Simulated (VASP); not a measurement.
## LaGa2: the relaxed cell at several levels

How close do the usual functionals, with and without dispersion, come to the cell of LaGa2? The levels: PBEsol, LDA, PBE, r2SCAN and PBEsol + D3(BJ). The start is a cell from a database of measured crystal structures.

Calculated with VASP 6.6.1; PBEsol; plane waves and PAW (La, Ga_d), in the first sound run; inputs show where later runs differ.

### 1. Starting point

Before any relaxation, the start is as follows. Symmetry: P6/mmm, No. 191, hexagonal system. The conventional cell has a = 4.309 Å, b = 4.309 Å, c = 4.425 Å, α = 90.00°, β = 90.00°, γ = 120.00°. La has 12 Ga at 3.33 Å nearest. Nearest to Ga lie 3 Ga at 2.49 Å and 6 La at 3.33 Å. Farther neighbours are not listed.

### 2. Relaxation with PBEsol

Properties are meant for the cell that this level of theory prefers, so cell and atoms are relaxed first (ISIF = 3) until forces and stress are small; EDIFFG sets the threshold. PBEsol restores the gradient expansion of exchange and is tuned for the cells of solids.

File INCAR:

```
SYSTEM = LaGa2
PREC = Accurate
ENCUT = 520
EDIFF = 1E-06
NELM = 100
ISMEAR = -1
SIGMA = 0.05
LREAL = .FALSE.
ALGO = Normal
GGA = PS
NBANDS = 24
LASPH = .TRUE.
LORBIT = 11
LWAVE = .FALSE.
LCHARG = .FALSE.
KPAR = 2
IBRION = 2
NSW = 60
ISIF = 3
EDIFFG = -0.01
```

File POSCAR:

```
LaGa2
1.0
    4.3092000000      0.0000000000      0.0000000000
   -2.1546000000      3.7318766700      0.0000000000
    0.0000000000      0.0000000000      4.4251000000
La Ga
1 2
Direct
    0.0000000000      0.0000000000      0.0000000000
    0.6666666667      0.3333333333      0.5000000000
    0.3333333333      0.6666666667      0.5000000000
```

File KPOINTS:

```
Automatic mesh
0
Gamma
7 7 6
0 0 0
```

Potentials, in the order of the species: La and Ga_d (PBE family, release 64).

On the command line:

```console
$ mpirun -np 2 vasp_std
```

The log of the run:

```text
[banner, memory and clock lines left out]
running    2 mpi-ranks, on    1 nodes
 distrk:  each k-point on    1 cores,    2 groups
 distr:  one band on    1 cores,    1 groups

 POSCAR found type information on POSCAR LaGa
 POSCAR found :  2 types and       3 ions
|                                                                             |
|               ----> ADVICE to this user running VASP <----                  |
|                                                                             |
|     You enforced a specific xc type in the INCAR file but a different       |
|     [... a line on the potential file left out ...]
|     I HOPE YOU KNOW WHAT YOU ARE DOING!                                     |
|                                                                             |

 LDA part: xc-table for (Slater+PW92), standard interpolation
 POSCAR, INCAR and KPOINTS ok, starting setup
 FFT: planning ... GRIDC
 FFT: planning ... GRID_SOFT
 FFT: planning ... GRID
 WAVECAR not read
 entering main loop
       N       E                     dE             d eps       ncg     rms          rms(c)
DAV:   1     0.276817373849E+03    0.27682E+03   -0.16120E+04  1536   0.259E+03
DAV:   2     0.240428888611E+02   -0.25277E+03   -0.24618E+03  1936   0.421E+02
DAV:   3    -0.114984645055E+02   -0.35541E+02   -0.34621E+02  1944   0.166E+02
DAV:   4    -0.142545152840E+02   -0.27561E+01   -0.25951E+01  2832   0.360E+01
DAV:   5    -0.143833868401E+02   -0.12887E+00   -0.12859E+00  2200   0.687E+00    0.333E+00
DAV:   6    -0.142465013862E+02    0.13689E+00   -0.53204E-01  2464   0.948E+00    0.170E+00
DAV:   7    -0.142117788582E+02    0.34723E-01   -0.10456E-01  2368   0.322E+00    0.473E-01
DAV:   8    -0.142109301347E+02    0.84872E-03   -0.19620E-02  2368   0.139E+00    0.135E-01
DAV:   9    -0.142116268354E+02   -0.69670E-03   -0.47522E-03  2528   0.534E-01    0.695E-02
DAV:  10    -0.142117911884E+02   -0.16435E-03   -0.66139E-04  2552   0.177E-01    0.620E-02
DAV:  11    -0.142119674961E+02   -0.17631E-03   -0.17245E-03  2304   0.251E-01    0.340E-02
DAV:  12    -0.142119649075E+02    0.25885E-05   -0.13968E-04  2584   0.117E-01    0.109E-02
DAV:  13    -0.142119671005E+02   -0.21929E-05   -0.93122E-05  2848   0.609E-02    0.763E-03
DAV:  14    -0.142119639331E+02    0.31673E-05   -0.14355E-05  2336   0.280E-02    0.383E-03
DAV:  15    -0.142119637206E+02    0.21255E-06   -0.18306E-06  1624   0.104E-02
   1 F= -.14211964E+02 E0= -.14204633E+02  d E =-.142120E+02
 curvature:   0.00 expect dE= 0.000E+00 dE for cont linesearch  0.000E+00
 trial: gam= 0.00000 g(F)=  0.252E-44 g(S)=  0.373E-01 ort = 0.000E+00 (trialstep = 0.100E+01)
 search vector abs. value=  0.373E-01
 bond charge predicted
       N       E                     dE             d eps       ncg     rms          rms(c)
DAV:   1    -0.148554652916E+02   -0.64350E+00   -0.11056E+01  2120   0.406E+01    0.465E+00
DAV:   2    -0.143496566381E+02    0.50581E+00   -0.15743E+00  2016   0.192E+01    0.202E+00
DAV:   3    -0.142311386214E+02    0.11852E+00   -0.28441E-01  2216   0.509E+00    0.511E-01
DAV:   4    -0.142231502088E+02    0.79884E-02   -0.26336E-02  2424   0.143E+00    0.264E-01
DAV:   5    -0.142200508468E+02    0.30994E-02   -0.93139E-03  2408   0.827E-01    0.510E-02
DAV:   6    -0.142199012842E+02    0.14956E-03   -0.10755E-03  2448   0.414E-01    0.241E-02
DAV:   7    -0.142199309014E+02   -0.29617E-04   -0.38540E-04  2760   0.132E-01    0.209E-02
DAV:   8    -0.142199158828E+02    0.15019E-04   -0.16666E-04  2792   0.113E-01    0.451E-03
DAV:   9    -0.142199162584E+02   -0.37559E-06   -0.83964E-06  2112   0.251E-02
   2 F= -.14219916E+02 E0= -.14212572E+02  d E =-.795254E-02
[... from here on, the cycles between the ionic steps are left out ...]
   3 F= -.14224007E+02 E0= -.14216699E+02  d E =-.120433E-01
   4 F= -.14224001E+02 E0= -.14216692E+02  d E =-.120374E-01
   5 F= -.14223928E+02 E0= -.14216605E+02  d E =0.733077E-04
   6 F= -.14224025E+02 E0= -.14216711E+02  d E =-.238301E-04
   7 F= -.14224025E+02 E0= -.14216711E+02  d E =-.236920E-04
   8 F= -.14224025E+02 E0= -.14216711E+02  d E =-.238508E-04
   9 F= -.14224025E+02 E0= -.14216711E+02  d E =-.239478E-04
  10 F= -.14224068E+02 E0= -.14216739E+02  d E =-.430444E-04
 trial-energy change:   -0.000043  1 .order   -0.000042   -0.000059   -0.000025
 step:   1.3849(harm=  1.3849)  dis= 0.00000  next Energy=   -14.224076 (dE=-0.506E-04)
 bond charge predicted
       N       E                     dE             d eps       ncg     rms          rms(c)
DAV:   1    -0.142241881306E+02   -0.12011E-03   -0.30561E-03  2328   0.802E-01    0.640E-02
DAV:   2    -0.142241170972E+02    0.71033E-04   -0.28351E-04  1896   0.225E-01    0.378E-02
DAV:   3    -0.142240794078E+02    0.37689E-04   -0.87322E-05  2456   0.995E-02    0.631E-03
DAV:   4    -0.142240801034E+02   -0.69563E-06   -0.16806E-05  1864   0.425E-02    0.301E-03
DAV:   5    -0.142240801856E+02   -0.82178E-07   -0.77588E-07  1272   0.116E-02
  11 F= -.14224080E+02 E0= -.14216741E+02  d E =-.550765E-04
 curvature:  -0.78 expect dE=-0.139E-04 dE for cont linesearch -0.305E-06
 trial: gam= 0.04622 g(F)=  0.315E-45 g(S)=  0.177E-04 ort = 0.567E-05 (trialstep = 0.927E+00)
 search vector abs. value=  0.184E-04
 reached required accuracy - stopping structural energy minimisation
```

Elapsed: 3.1 min, on 2 MPI ranks of Intel Xeon Platinum 8375C at 2.90GHz (Ice Lake), shared host; peak memory 0.47 GiB; 6.2 min of CPU time.

The logs omit lines about the potential files and the build; timing stands in the text.

OUTCAR, selected parts (step 2):

```text
ion  position               nearest neighbor table
   1  0.000  0.000  0.000-
   2  0.667  0.333  0.500-   3 2.49   3 2.49   3 2.49
   3  0.333  0.667  0.500-   2 2.49   2 2.49   2 2.49

  LATTYP: Found a hexagonal cell.
 ALAT       =     4.3092000000
 C/A-ratio  =     1.0268959436

 Subroutine GETGRP returns: Found 24 space group operations
 (whereof 24 operations were pure point group operations)

The static configuration has the point symmetry D_6h.

 Found     32 irreducible k-points:

   k-points           NKPTS =     32   k-points in BZ     NKDIM =     32   number of bands    NBANDS=     24

   dimension x,y,z NGX =    32 NGY =   32 NGZ =   36
   dimension x,y,z NGXF=    64 NGYF=   64 NGZF=   72

   ENCUT  =  520.0 eV  38.22 Ry    6.18 a.u.   8.01  8.01  8.23*2*pi/ulx,y,z

   NELECT =      37.0000    total number of electrons

 k-points in reciprocal lattice and weights: Automatic mesh
   0.00000000  0.00000000  0.00000000       0.003
   0.14285714  0.00000000  0.00000000       0.020
   0.28571429  0.00000000  0.00000000       0.020
   0.42857143  0.00000000  0.00000000       0.020
   0.14285714  0.14285714  0.00000000       0.020
   0.28571429  0.14285714  0.00000000       0.041
   0.42857143  0.14285714  0.00000000       0.020
   0.28571429  0.28571429  0.00000000       0.020
   0.00000000  0.00000000  0.16666667       0.007
[...]
0.42857143  0.14285714  0.50000000       0.020
   0.28571429  0.28571429  0.50000000       0.020

 average (electrostatic) potential at core
       1 -97.0601       2 -62.8159       3 -62.8159

 E-fermi :   6.6985

 k-point     1 :       0.0000    0.0000    0.0000
  band No.  band energies     occupation
    ...
     15      -2.3434      2.00000
     16       6.0758      1.99999
     17       6.0758      1.99999
     18       6.4470      1.98701
     19       6.7426      0.58607
     20       7.2849      0.00002
     21       8.7890      0.00000
     22       8.7890      0.00000
     23       9.0636      0.00000
     24       9.0636      0.00000

 k-point     2 :       0.1429    0.0000    0.0000
  band No.  band energies     occupation
    ...
     15      -2.0722      2.00000
     16       4.6451      2.00000
     17       6.0735      1.99999
     18       6.5036      1.96023
     19       6.6005      1.75301
     20       8.2604      0.00000
     21       8.7618      0.00000
     22       8.7874      0.00000
     23       8.9751      0.00000
     24       9.0790      0.00000

 k-point     3 :       0.2857    0.0000    0.0000
  band No.  band energies     occupation
    ...
     15      -1.3199      2.00000
     16       2.8880      2.00000
     17       5.9922      2.00000
     18       6.1158      1.99998
     19       6.5094      1.95550
     20       8.3664      0.00000
     21       8.7090      0.00000
     22       8.8889      0.00000
     23       9.1274      0.00000
     24       9.1327      0.00000

  Total       -0.0194707     -0.0194707     -0.0185485      0.0000000      0.0000000      0.0000000
  in kB       -0.4502692     -0.4502692     -0.4289442      0.0000000      0.0000000      0.0000000
  external PRESSURE =      -0.4431608 kB  Pullay stress =       0.0000000 kB

  energy-cutoff  :      520.00
  volume of cell :       69.28
      direct lattice vectors                 reciprocal lattice vectors
     4.271070827  0.000000000 -0.000000000     0.234133322  0.135176936  0.000000000
    -2.135535413  3.698855837 -0.000000000    -0.000000000  0.270353873  0.000000000
     0.000000000 -0.000000000  4.385456461     0.000000000  0.000000000  0.228026434

 POSITION                                       TOTAL-FORCE (eV/Angst)
 -----------------------------------------------------------------------------------
     -2.13554      3.69886     -0.00000        -0.000000      0.000000      0.000000
      2.13554      1.23295      2.19273        -0.000000     -0.000000     -0.000000
     -0.00000      2.46590      2.19273         0.000000      0.000000      0.000000
 -----------------------------------------------------------------------------------
    total drift:                               -0.000000      0.000000      0.000000

  FREE ENERGIE OF THE ION-ELECTRON SYSTEM (eV)
  ---------------------------------------------------
  free  energy   TOTEN  =       -14.2240801856 eV

  energy  without entropy=      -14.2094021931  energy(sigma->0) =      -14.21674119

 reached required accuracy - stopping structural energy minimisation

 total charge
# of ion       s       p       d       f       tot
--------------------------------------------------
    1        2.029   5.634   0.739   0.087   8.490
    2        0.912   0.888   9.943   0.000  11.743
    3        0.912   0.888   9.943   0.000  11.743
--------------------------------------------------
tot          3.854   7.409  20.626   0.087  31.976

[... 3 further parts left out ...]
```

CONTCAR:

```
LaGa2
   1.00000000000000
     4.2710708265448520    0.0000000000000000   -0.0000000000000000
    -2.1355354132724260    3.6988558371622173   -0.0000000000000000
     0.0000000000000000   -0.0000000000000000    4.3854564611921063
  La              Ga
     1     2
Direct
     0.0000000000000000    1.0000000000000000    0.0000000000000000
     0.6666666667000030    0.3333333332999970    0.5000000000000000
     0.3333333332999970    0.6666666667000030    0.5000000000000000
```

This run has no spin polarisation. Its electron count is odd, so without a moment it is a metal by construction. The k-mesh is coarse for a metal. The PAW data sets were made with PBE, which is usual practice but a small mismatch for other functionals. The run keeps the 24 symmetry operations of its start, so it cannot find a distortion of lower symmetry.

The steps of the relaxation:

| step | energy less that of the first step (eV) | largest force (eV/Å) | pressure (GPa) | volume (Å³) |
| --- | --- | --- | --- | --- |
| 1 | 0.0000 | 0.0000 | -1.97 | 71.16 |
| 2 | -0.0080 | 0.0000 | 1.20 | 68.21 |
| 3 | -0.0120 | 0.0000 | -0.03 | 69.27 |
| 4 | -0.0120 | 0.0000 | 0.16 | 69.23 |
| 5 | -0.0120 | 0.0000 | -0.25 | 69.45 |
| 6 | -0.0121 | 0.0000 | -0.04 | 69.31 |
| 7 | -0.0121 | 0.0000 | -0.09 | 69.32 |
| 8 | -0.0121 | 0.0000 | -0.03 | 69.31 |
| 9 | -0.0121 | 0.0000 | -0.04 | 69.31 |
| 10 | -0.0121 | 0.0000 | -0.04 | 69.30 |
| 11 | -0.0121 | 0.0000 | -0.04 | 69.28 |

| conventional cell, symmetrised | before | after | change |
| --- | --- | --- | --- |
| a (Å) | 4.309 | 4.271 | -0.9 % |
| b (Å) | 4.309 | 4.271 | -0.9 % |
| c (Å) | 4.425 | 4.385 | -0.9 % |
| volume (Å³/atom) | 23.72 | 23.09 | -2.6 % |

The relaxed structure:

```
La Ga
1.0
     4.27107    0.00000    0.00000
    -2.13554    3.69886    0.00000
     0.00000    0.00000    4.38546
La Ga
1 2
Direct
  0.00000 0.00000 0.00000
  0.66667 0.33333 0.50000
  0.33333 0.66667 0.50000
```

Numbers from this step:

```
electrons                       : 37
bands                           : 24
irreducible k-points            : 32
symmetry operations             : 24
free energy (TOTEN)             : -14.22 eV
energy at zero smearing         : -14.22 eV
Fermi energy                    : 6.699 eV
pressure                        : -0.04432 GPa
metallic                        : yes
SCF cycles over all ionic steps : 69
```

It ends with forces that vanish by symmetry and a pressure of -0.04 GPa. The volume lies -2.6 % from that of the database's start, which holds the thermal and zero-point expansion of its experiment. The conventional cell has a = 4.271 and c = 4.385 Å.

[end of part 1 of 3]

[Lines on the potential files, build, host, timing and source positions are cut from VASP's logs without a mark.]

[Logs are printed without paths, hosts, clocks, repeated set-up lines and the standing remarks that a program may print on its own settings, such as how far it seeks lower states.]

[Hosts, paths, dates, database ids (printed as entryN), source tags and the programs' standing remarks are cut or masked in the printed files.]

[A measured line is paired with the nearest computed mode of its activity, which favours agreement.]

[In band tables of VASP the shares of atoms and orbitals are scaled to a sum of 1 inside the atoms' spheres.]
